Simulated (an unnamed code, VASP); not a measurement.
# Cross-check of SBr (Aea2) between VASP and the unnamed code, part 2 of 2

Wanted: the spread between two codes on one cell, functional and k mesh. The cell is taken from a series of runs on this material, whose earlier steps may have relaxed, scaled, displaced or heated it; both programs get it as it stands.

VASP 6.6.1 and the unnamed code.

So far. Step 2 (VASP: single point, HSE06): The run ends at a pressure of -0.01 GPa, with forces up to 0.54 eV/Å.

## 3. The unnamed code: single point, HSE06

Level of this step: the unnamed code beside VASP: Kohn-Sham DFT, plane waves, HSE06 (unnamed code).

The unnamed code runs on its PAW soft_1 files.

The same cell, functional, mesh and smearing now go to the unnamed code.

input.yaml

```yaml
crystal:
  lattice:
    - [13.9033025793, 0.0, 0.0]
    - [0.0, 3.273414141, 2.4797037839]
    - [0.0, -3.273414141, 2.4797037839]
  atoms:
    - { symbol: S, position: [0.0456842132, 0.5837993507, 0.8075392485] }
    - { symbol: S, position: [0.9543157868, 0.8075392485, 0.5837993507] }
    - { symbol: S, position: [0.4543157868, 0.0837993507, 0.3075392485] }
    - { symbol: S, position: [0.5456842132, 0.3075392485, 0.0837993507] }
    - { symbol: Br, position: [0.1653548833, 0.9440790021, 0.0655834087] }
    - { symbol: Br, position: [0.8346451167, 0.0655834087, 0.9440790021] }
    - { symbol: Br, position: [0.3346451167, 0.4440790021, 0.5655834087] }
    - { symbol: Br, position: [0.6653548833, 0.5655834087, 0.4440790021] }
basis:
  ecutwfc: 420
  xc_grid: 2
hamiltonian:
  xc: hse06
  pseudopotentials: { kind: paw, paw: { folder: soft_1 } }
kpoints:
  mp_grid: { grid: [2, 5, 5] }
scf:
  occupations: { method: fermi_dirac, width: 0.01 }
  max_iter: 150
output:
  forces: true
  stress: true
checkpoint:
  write: "../hse06.run"
  compress: false
  write_wavefunctions: false
  write_every: 100000
```

Command:

```console
> dft run input.yaml --threads 8 --pin off --max-ram 15073MiB --backend cpu --events-out ev --progress --plain --runs-dir out
```

Numbers of over 12 decimals in the logs are rounded to 6 here.

What it wrote:

```text
Warning: output.stress: scf.convergence.dr2_threshold = 1e-7 eV (the SCF's general default) is looser than the 8e-10 eV advised for a printed stress (1e-10 eV for each atom of the cell: 8). What an SCF threshold leaves in a stress goes as its square root, and in the free energy as the threshold itself, and one threshold admits the most on a small cell: [figures from the program's tests cut] Set scf.convergence.dr2_threshold to 8e-10 eV or tighter. The threshold is an SCF's pass mark: one that does not reach it within its budget of iterations ends unconverged, or closes short of it on a stop that the run arms, and scf.convergence.dr2_threshold's page says what that costs each kind of run
Warning: output.stress: scf.exx.energy_threshold = 1e-6 eV is looser than the 8e-8 eV advised for a stress under a hybrid functional (1e-8 eV for each atom of the cell: 8). Every SCF of the exchange loop can meet its threshold on dr2 while the loop round them stops early: no threshold on dr2 bounds what that leaves in the stress. Set scf.exx.energy_threshold to 8e-8 eV or tighter. The threshold is the loop's pass mark: a loop that does not reach it within its budget of cycles ends unconverged, and scf.exx.energy_threshold's page has the law
Engine: dft, aarch64-unknown-linux-gnu
Pseudopotentials: kind: paw
Pseudopotential: S, paw, valence charge 6, recommended cutoff 420 eV (normal), soft_1/S.paw
Pseudopotential: Br, paw, valence charge 7, recommended cutoff 420 eV (normal), soft_1/Br.paw
Functional definition: HSE06
  parameter a = 0.25
  parameter omega = 0.11/bohr
  exchange = pbe_x - a*pbe_x_sr(omega) + a*exact_x_sr(omega)
  correlation = pbe_c
Crystal: 8 atoms, lattice volume = 225.709 Å³
Basis set: ecut = 420 eV, 4393 PW (Γ), exchange–correlation on 192×60×60 points (8 copies of the dense FFT grid, shifted against one another)
Bands: 34, of which v1, the nominal top of the filled ones, is band 26 counted from 1 (25 counted from 0)
Symmetry: 4 space group operations
Space group: Aea2 (ITA 41), of the structure as read, at distance tolerance 6.1e-5 Å
k-points: 18 of 50 (time reversal used)
Non-local potential: S, projectors of the file, l = 0: 2, l = 1: 2, l = 2: 1
Non-local potential: Br, projectors of the file, l = 0: 2, l = 1: 2, l = 2: 2
PAW form: soft (Blöchl's): semilocal exchange-correlation on the pseudo side does not see the compensation charge
PAW frozen core: S, regenerated for the run's functional, and the local potential with it (the file was generated under x = pbe(κ = 0.804, μ = 0.219515), c = pbe(β = 0.066725))
PAW frozen core: Br, regenerated for the run's functional, and the local potential with it (the file was generated under x = pbe(κ = 0.804, μ = 0.219515), c = pbe(β = 0.066725))
PAW one-centre angular grid: S, 110 points (default); XC on 64 Gauss nodes
PAW one-centre angular grid: Br, 110 points (default); XC on 64 Gauss nodes
Initial density: superposition of atomic densities (chi_scale 0.1, normalization cell, long waves kept (reshape's long-wave potential 0.20 eV rms))
Initial wavefunctions: pseudopotential atomic-orbital guess
Functional: x = pbe(κ = 0.804, μ = 0.219515), c = pbe(β = 0.066725), warm-up for x = pbe(κ = 0.804, μ = 0.219515) + 0.25 (exact − pbe) at short range (hse, ω = 0.207870 Å⁻¹), c = pbe(β = 0.066725); HSE06 as pw.x's `hse` composes it (authors' and Libxc's form: `xc: wpbeh`)
SCF iter   1: F=—  HF=-14741.981027 eV  |F-HF|=—  |Δ(HF+E_count)|=         —  Δρ=3.93e-2  dr2=4.68e0  ethr=1.00e-1  ⟨swp⟩=6.1  Hψ=1916  notcnv=0
preconditioner: auto → none  [insulator: Δε(μ)=1.732 eV  Ē_g=9.910 eV  σ=0.010 eV  W_gap=1.00  n_scr=46 (ndim 8)  ℏωp=17.8 eV  f_vac=0.000  D(μ)=0.00/eV (n_scr^D=0)]
SCF iter   2: F=—  HF=-14741.135924 eV  |F-HF|=—  |Δ(HF+E_count)|=   8.45e-1  Δρ=1.56e-2  dr2=4.75e-1  ethr=9.00e-3  ⟨swp⟩=4.2  Hψ=1388  notcnv=0  defer=16
iter 3 solved again at ethr=6.70e-5 eV; its pass at ethr=9.13e-4 eV (dr2=3.49e-2 eV) is discarded
SCF iter   3: F=—  HF=-14741.062062 eV  |F-HF|=—  |Δ(HF+E_count)|=   7.39e-2  Δρ=3.31e-3  dr2=3.45e-2  ethr=6.70e-5  ⟨swp⟩=4.2  Hψ=2881  notcnv=0  defer=29
SCF iter   4: F=—  HF=-14741.056506 eV  |F-HF|=—  |Δ(HF+E_count)|=   5.56e-3  Δρ=8.63e-4  dr2=1.54e-3  ethr=6.64e-5  ⟨swp⟩=4.3  Hψ=1563  notcnv=0  defer=28
SCF iter   5: F=-14741.056373 eV  HF=-14741.056395 eV  |F-HF|=2.18e-5  |Δ(HF+E_count)|=   1.11e-4  Δρ=2.47e-4  dr2=1.20e-4  ethr=2.96e-6  ⟨swp⟩=4.1  Hψ=1652  notcnv=0  defer=25
SCF 1 stopped early in 5 iterations: F = -14741.056373 eV  dr2 = 1.20e-4
  greatest PAW one-centre occupation: 0.925 electrons in one spin orbital (limit 2), on the Br atom at site 7 (counted from 0), in its partial waves of l = 0
Initial density: handed on by an earlier stage of this run
Initial wavefunctions: those handed on with the density
Functional: x = pbe(κ = 0.804, μ = 0.219515) + 0.25 (exact − pbe) at short range (hse, ω = 0.207870 Å⁻¹), c = pbe(β = 0.066725); HSE06 as pw.x's `hse` composes it (authors' and Libxc's form: `xc: wpbeh`)
Exchange kernel: α = 0.2500, screened, ω = 0.2079 Å⁻¹, Wigner–Seitz truncation, v(0) = 1046.1160 eV·Å³, q-mesh 2×5×5, nearest image of the exchange supercell L = 20.53 Å, pair-density grid 60×18×18, without the augmentation charges, whose exchange is taken in its separable form by FFT convolution over the k-point mesh (sized by the pseudopotential files, 96×27×27 at the most), smooth part of the exact exchange by density-matrix convolution
Frozen-core exchange: fock
SCF iter   1: F=—  HF=-14749.907538 eV  |F-HF|=—  |Δ(HF+E_count)|=         —  Δρ=5.16e-3  dr2=6.09e-2  ethr=2.30e-6  ⟨swp⟩=9.2  Hψ=3244  notcnv=0
preconditioner: auto → none  [insulator: Δε(μ)=2.720 eV  Ē_g=11.592 eV  σ=0.010 eV  W_gap=1.00  n_scr=46 (ndim 8)  ℏωp=17.8 eV  f_vac=0.003  D(μ)=0.00/eV (n_scr^D=0)]
SCF iter   2: F=—  HF=-14749.893583 eV  |F-HF|=—  |Δ(HF+E_count)|=   1.40e-2  Δρ=2.35e-3  dr2=2.97e-2  ethr=2.30e-6  ⟨swp⟩=5.0  Hψ=2387  notcnv=0
SCF iter   3: F=—  HF=-14749.887522 eV  |F-HF|=—  |Δ(HF+E_count)|=   6.06e-3  Δρ=5.99e-4  dr2=4.33e-3  ethr=2.30e-6  ⟨swp⟩=4.3  Hψ=2007  notcnv=0
SCF iter   4: F=—  HF=-14749.913396 eV  |F-HF|=—  |Δ(HF+E_count)|=   2.59e-2  Δρ=8.71e-4  dr2=1.17e-3  ethr=7.33e-7  ⟨swp⟩=4.2  Hψ=2280  notcnv=0
SCF iter   5: F=—  HF=-14749.913037 eV  |F-HF|=—  |Δ(HF+E_count)|=   3.59e-4  Δρ=1.20e-4  dr2=1.92e-4  ethr=7.33e-7  ⟨swp⟩=3.0  Hψ=1513  notcnv=0
SCF iter   6: F=—  HF=-14749.913943 eV  |F-HF|=—  |Δ(HF+E_count)|=   9.06e-4  Δρ=2.02e-4  dr2=8.13e-5  ethr=4.70e-8  ⟨swp⟩=4.0  Hψ=1938  notcnv=0
SCF iter   7: F=-14749.913919 eV  HF=-14749.913919 eV  |F-HF|=3.22e-7  |Δ(HF+E_count)|=   2.43e-5  Δρ=1.47e-5  dr2=7.38e-6  ethr=4.70e-8  ⟨swp⟩=3.0  Hψ=1468  notcnv=0
SCF 2 stopped early in 7 iterations: F = -14749.913919 eV  dr2 = 7.38e-6
  Residual-converged pass: ⟨swp⟩=5.0  Hψ=1975  notcnv=0  max |occ|·‖R‖ = 6.6e-6 eV (tolerance 6.7e-6 eV)  dr2=7.39e-6  dr2_onsite=2.61e-8  max |Δocc| = 0.0e0
  greatest PAW one-centre occupation: 0.929 electrons in one spin orbital (limit 2), on the Br atom at site 7 (counted from 0), in its partial waves of l = 0
hybrid outer 1: dexx = +3.169e-2 eV, tail = 3.82e-5 eV
Exchange kernel: α = 0.2500, screened, ω = 0.2079 Å⁻¹, Wigner–Seitz truncation, v(0) = 1046.1160 eV·Å³, q-mesh 2×5×5, nearest image of the exchange supercell L = 20.53 Å, pair-density grid 60×18×18, without the augmentation charges, whose exchange is taken in its separable form by FFT convolution over the k-point mesh (sized by the pseudopotential files, 96×27×27 at the most), smooth part of the exact exchange by density-matrix convolution
Frozen-core exchange: fock
SCF iter   1: F=—  HF=-14749.914280 eV  |F-HF|=—  |Δ(HF+E_count)|=         —  Δρ=4.33e-5  dr2=3.74e-6  ethr=3.67e-7  ⟨swp⟩=4.9  Hψ=1503  notcnv=0
preconditioner: auto → none  [insulator: Δε(μ)=2.756 eV  Ē_g=11.606 eV  σ=0.010 eV  W_gap=1.00  n_scr=46 (ndim 8)  ℏωp=17.8 eV  f_vac=0.003  D(μ)=0.00/eV (n_scr^D=0)]
SCF iter   2: F=—  HF=-14749.914280 eV  |F-HF|=—  |Δ(HF+E_count)|=   6.54e-7  Δρ=1.18e-5  dr2=4.01e-7  ethr=5.20e-9  ⟨swp⟩=3.0  Hψ=1455  notcnv=0
SCF iter   3: F=—  HF=-14749.914281 eV  |F-HF|=—  |Δ(HF+E_count)|=   1.39e-6  Δρ=7.05e-6  dr2=1.66e-7  ethr=1.92e-10  ⟨swp⟩=4.3  Hψ=1695  notcnv=0  defer=1
SCF iter   4: F=—  HF=-14749.914281 eV  |F-HF|=—  |Δ(HF+E_count)|=   4.29e-8  Δρ=1.76e-6  dr2=1.64e-8  ethr=1.92e-10  ⟨swp⟩=3.0  Hψ=1270  notcnv=0
SCF iter   5: F=—  HF=-14749.914281 eV  |F-HF|=—  |Δ(HF+E_count)|=   6.40e-8  Δρ=2.40e-6  dr2=1.19e-8  ethr=6.32e-12  ⟨swp⟩=4.6  Hψ=2041  notcnv=0  defer=3
SCF iter   6: F=-14749.914281 eV  HF=-14749.914281 eV  |F-HF|=1.15e-10  |Δ(HF+E_count)|=   3.71e-9  Δρ=2.76e-7  dr2=1.09e-9  ethr=6.32e-12  ⟨swp⟩=3.0  Hψ=1547  notcnv=0
SCF 3 converged in 6 iterations: F = -14749.914281 eV  dr2 = 1.09e-9
  Residual-converged pass: ⟨swp⟩=3.0  Hψ=1317  notcnv=0  max |occ|·‖R‖ = 8.0e-7 eV (tolerance 8.9e-7 eV)  dr2=1.09e-9  dr2_onsite=6.59e-12  max |Δocc| = 0.0e0
hybrid outer 2: dexx = +2.056e-6 eV, tail = 1.11e-8 eV, Δε = 7.82e-4 eV (about 1.34e-5 eV left of the loop's levels), ΔF = 7.60e-3 eV/Å (tail 5.93e-4)
hybrid SCF converged: 2 outer / 13 inner (+5 warm-up), last move |dexx| = 2.06e-6 eV, tail = 1.11e-8 eV
Stability not checked: this state was not tested for a lower state beside it, because the functional holds exact exchange (a hybrid, or Hartree-Fock), whose exchange loop this test does not read (fock_operator; see scf.lower_state_search)
Free energy (F): -14749.914281 eV
Frozen-core exchange: fock
Harris-Foulkes:  -14749.914281 eV  (|F-HF|=1.15e-10)
Internal energy: -14749.914281 eV  (E = F + TS)
E sigma→0 (E₀):  -14749.914281 eV
Fermi energy:    3.380159 eV
--- Per-component energies (eV) ---
  E_band       = -229.581465
  E_kinetic    = 936.256304
  E_local      = -1508.980892  (includes V_loc(G=0)·N_el)
  E_nonlocal   = 345.127905
  E_hartree    = 437.759889
  E_xc         = -904.591968
  E_vxc        = -607.049086  (∫ρ·V_xc dr)
  E_exx        = -96.055356  (= α·E_x^exact, valence–valence)
  E_paw        = -11831.418213  (= ΣΔE_a)
  E_vpaw       = -78.344418  (= ΣTr[D̂ρ^β])
  E_aug_tail   = -0.000006  (compensation charges beyond the density's cutoff)
  E_ewald      = -2126.185665
  E_core_change = -1.826280  (= ΣΔE_core)
  E_smearing   = -0.000000  (= −TS)
  E_closure    = 0.000000  (closes the sum)
  Σ components = -14749.914281   (vs F -14749.914281, Δ=0.00e0)
--- Forces (eV/Å), atoms counted from 1 ---
  atom   1  S      0.15378577     0.19889282     0.29193048
  atom   2  S     -0.15378577    -0.19889282     0.29193048
  atom   3  S     -0.15378577     0.19889282     0.29193048
  atom   4  S      0.15378577    -0.19889282     0.29193048
  atom   5  Br    -0.38700856    -0.02410169    -0.29194855
  atom   6  Br     0.38700856     0.02410169    -0.29194855
  atom   7  Br     0.38700856    -0.02410169    -0.29194855
  atom   8  Br    -0.38700856     0.02410169    -0.29194855
  max |Σ_I F_I| component: 7.23e-5 eV/Å
--- Stress (GPa, compression-positive) ---
       -0.550231       0.000000       0.000000
        0.000000       1.235190       0.000000
        0.000000       0.000000       0.564295
  P = ⅓ Tr σ = 0.4164 GPa (4.164 kbar)
--- Band table (eV; the first three rows and the last of 18) ---
  k-point 0: bands = [... 22 lower, 1.0898, 1.2840, 1.3548, 1.6041, 4.7521, 4.8222]
  k-point 1: bands = [... 22 lower, 1.1082, 1.3040, 1.6602, 1.6845, 4.8968, 5.0027]
  k-point 2: bands = [... 22 lower, 1.4269, 1.5512, 1.7553, 1.8259, 5.0140, 5.1529]
  k-point 17: bands = [... 22 lower, 1.0317, 1.0317, 1.4376, 1.4376, 5.5748, 5.5748]
  guard bands above this table: 6 of the run's 34 bands. The solve was not asked for them (output.publish_guard_bands: true or output.eigenvalues: true publishes all)
```

The job ended after 30 s (8 threads of Arm Neoverse V2, shared host; peak memory 4.2 GiB).

The run ends at a pressure of 0.42 GPa, with forces up to 0.49 eV/Å.

## 4. Differences

Known differences besides the potentials themselves: exact exchange at q = 0 is treated differently, which shows on coarse meshes; VASP keeps PBE cores, the unnamed code makes them for the functional; the cutoff is 420 eV in the unnamed code and 400 eV in VASP; VASP takes a coarser grid for exact exchange (PRECFOCK = Fast). Total energies have different zeros and are not compared.

The two programs side by side:

```
              quantity  unnamed  VASP  difference
        pressure (GPa)    0.42  -0.01       +0.42
gap on the k mesh (eV)   2.757  2.770      -0.013
```

Forces (eV/Å; atoms numbered as in POSCAR):

```
atom         unnamed x, y, z            VASP x, y, z
  S1     0.154, 0.199, 0.292     0.020, 0.396, 0.329
  S2   -0.154, -0.199, 0.292   -0.020, -0.396, 0.329
  S3    -0.154, 0.199, 0.292    -0.020, 0.396, 0.329
  S4    0.154, -0.199, 0.292    0.020, -0.396, 0.329
 Br5  -0.387, -0.024, -0.292  -0.430, -0.029, -0.329
 Br6    0.387, 0.024, -0.292    0.430, 0.029, -0.329
 Br7   0.387, -0.024, -0.292   0.430, -0.029, -0.329
 Br8   -0.387, 0.024, -0.292   -0.430, 0.029, -0.329
```

The forces differ by 101 meV/Å r.m.s., which is 33.1 % of the r.m.s. force of 0.305 eV/Å (both taken over all components). A gap on the mesh is an upper bound, since the band edges may lie between its points.

## 5. Results

* r.m.s. force difference (single point, HSE06): 33 % of the r.m.s. force

In words: The r.m.s. force difference is 33 % of the r.m.s. force (single point, HSE06), beyond the 3 % picked in this series as the mark of a large difference. What causes the difference of the single point, HSE06 pair stays open here. How closely two codes agree says nothing of how well the functional describes the real material.

[Lines on the potential files, build, host, timing and source positions are cut from VASP's logs without a mark.]

[Logs are printed without paths, hosts, clocks, repeated set-up lines and the standing remarks that a program may print on its own settings, such as how far it seeks lower states.]

[Hosts, paths, dates, database ids (printed as entryN), source tags and the programs' standing remarks are cut or masked in the printed files.]

[VASP runs that did not converge can be left out without a line of their own.]
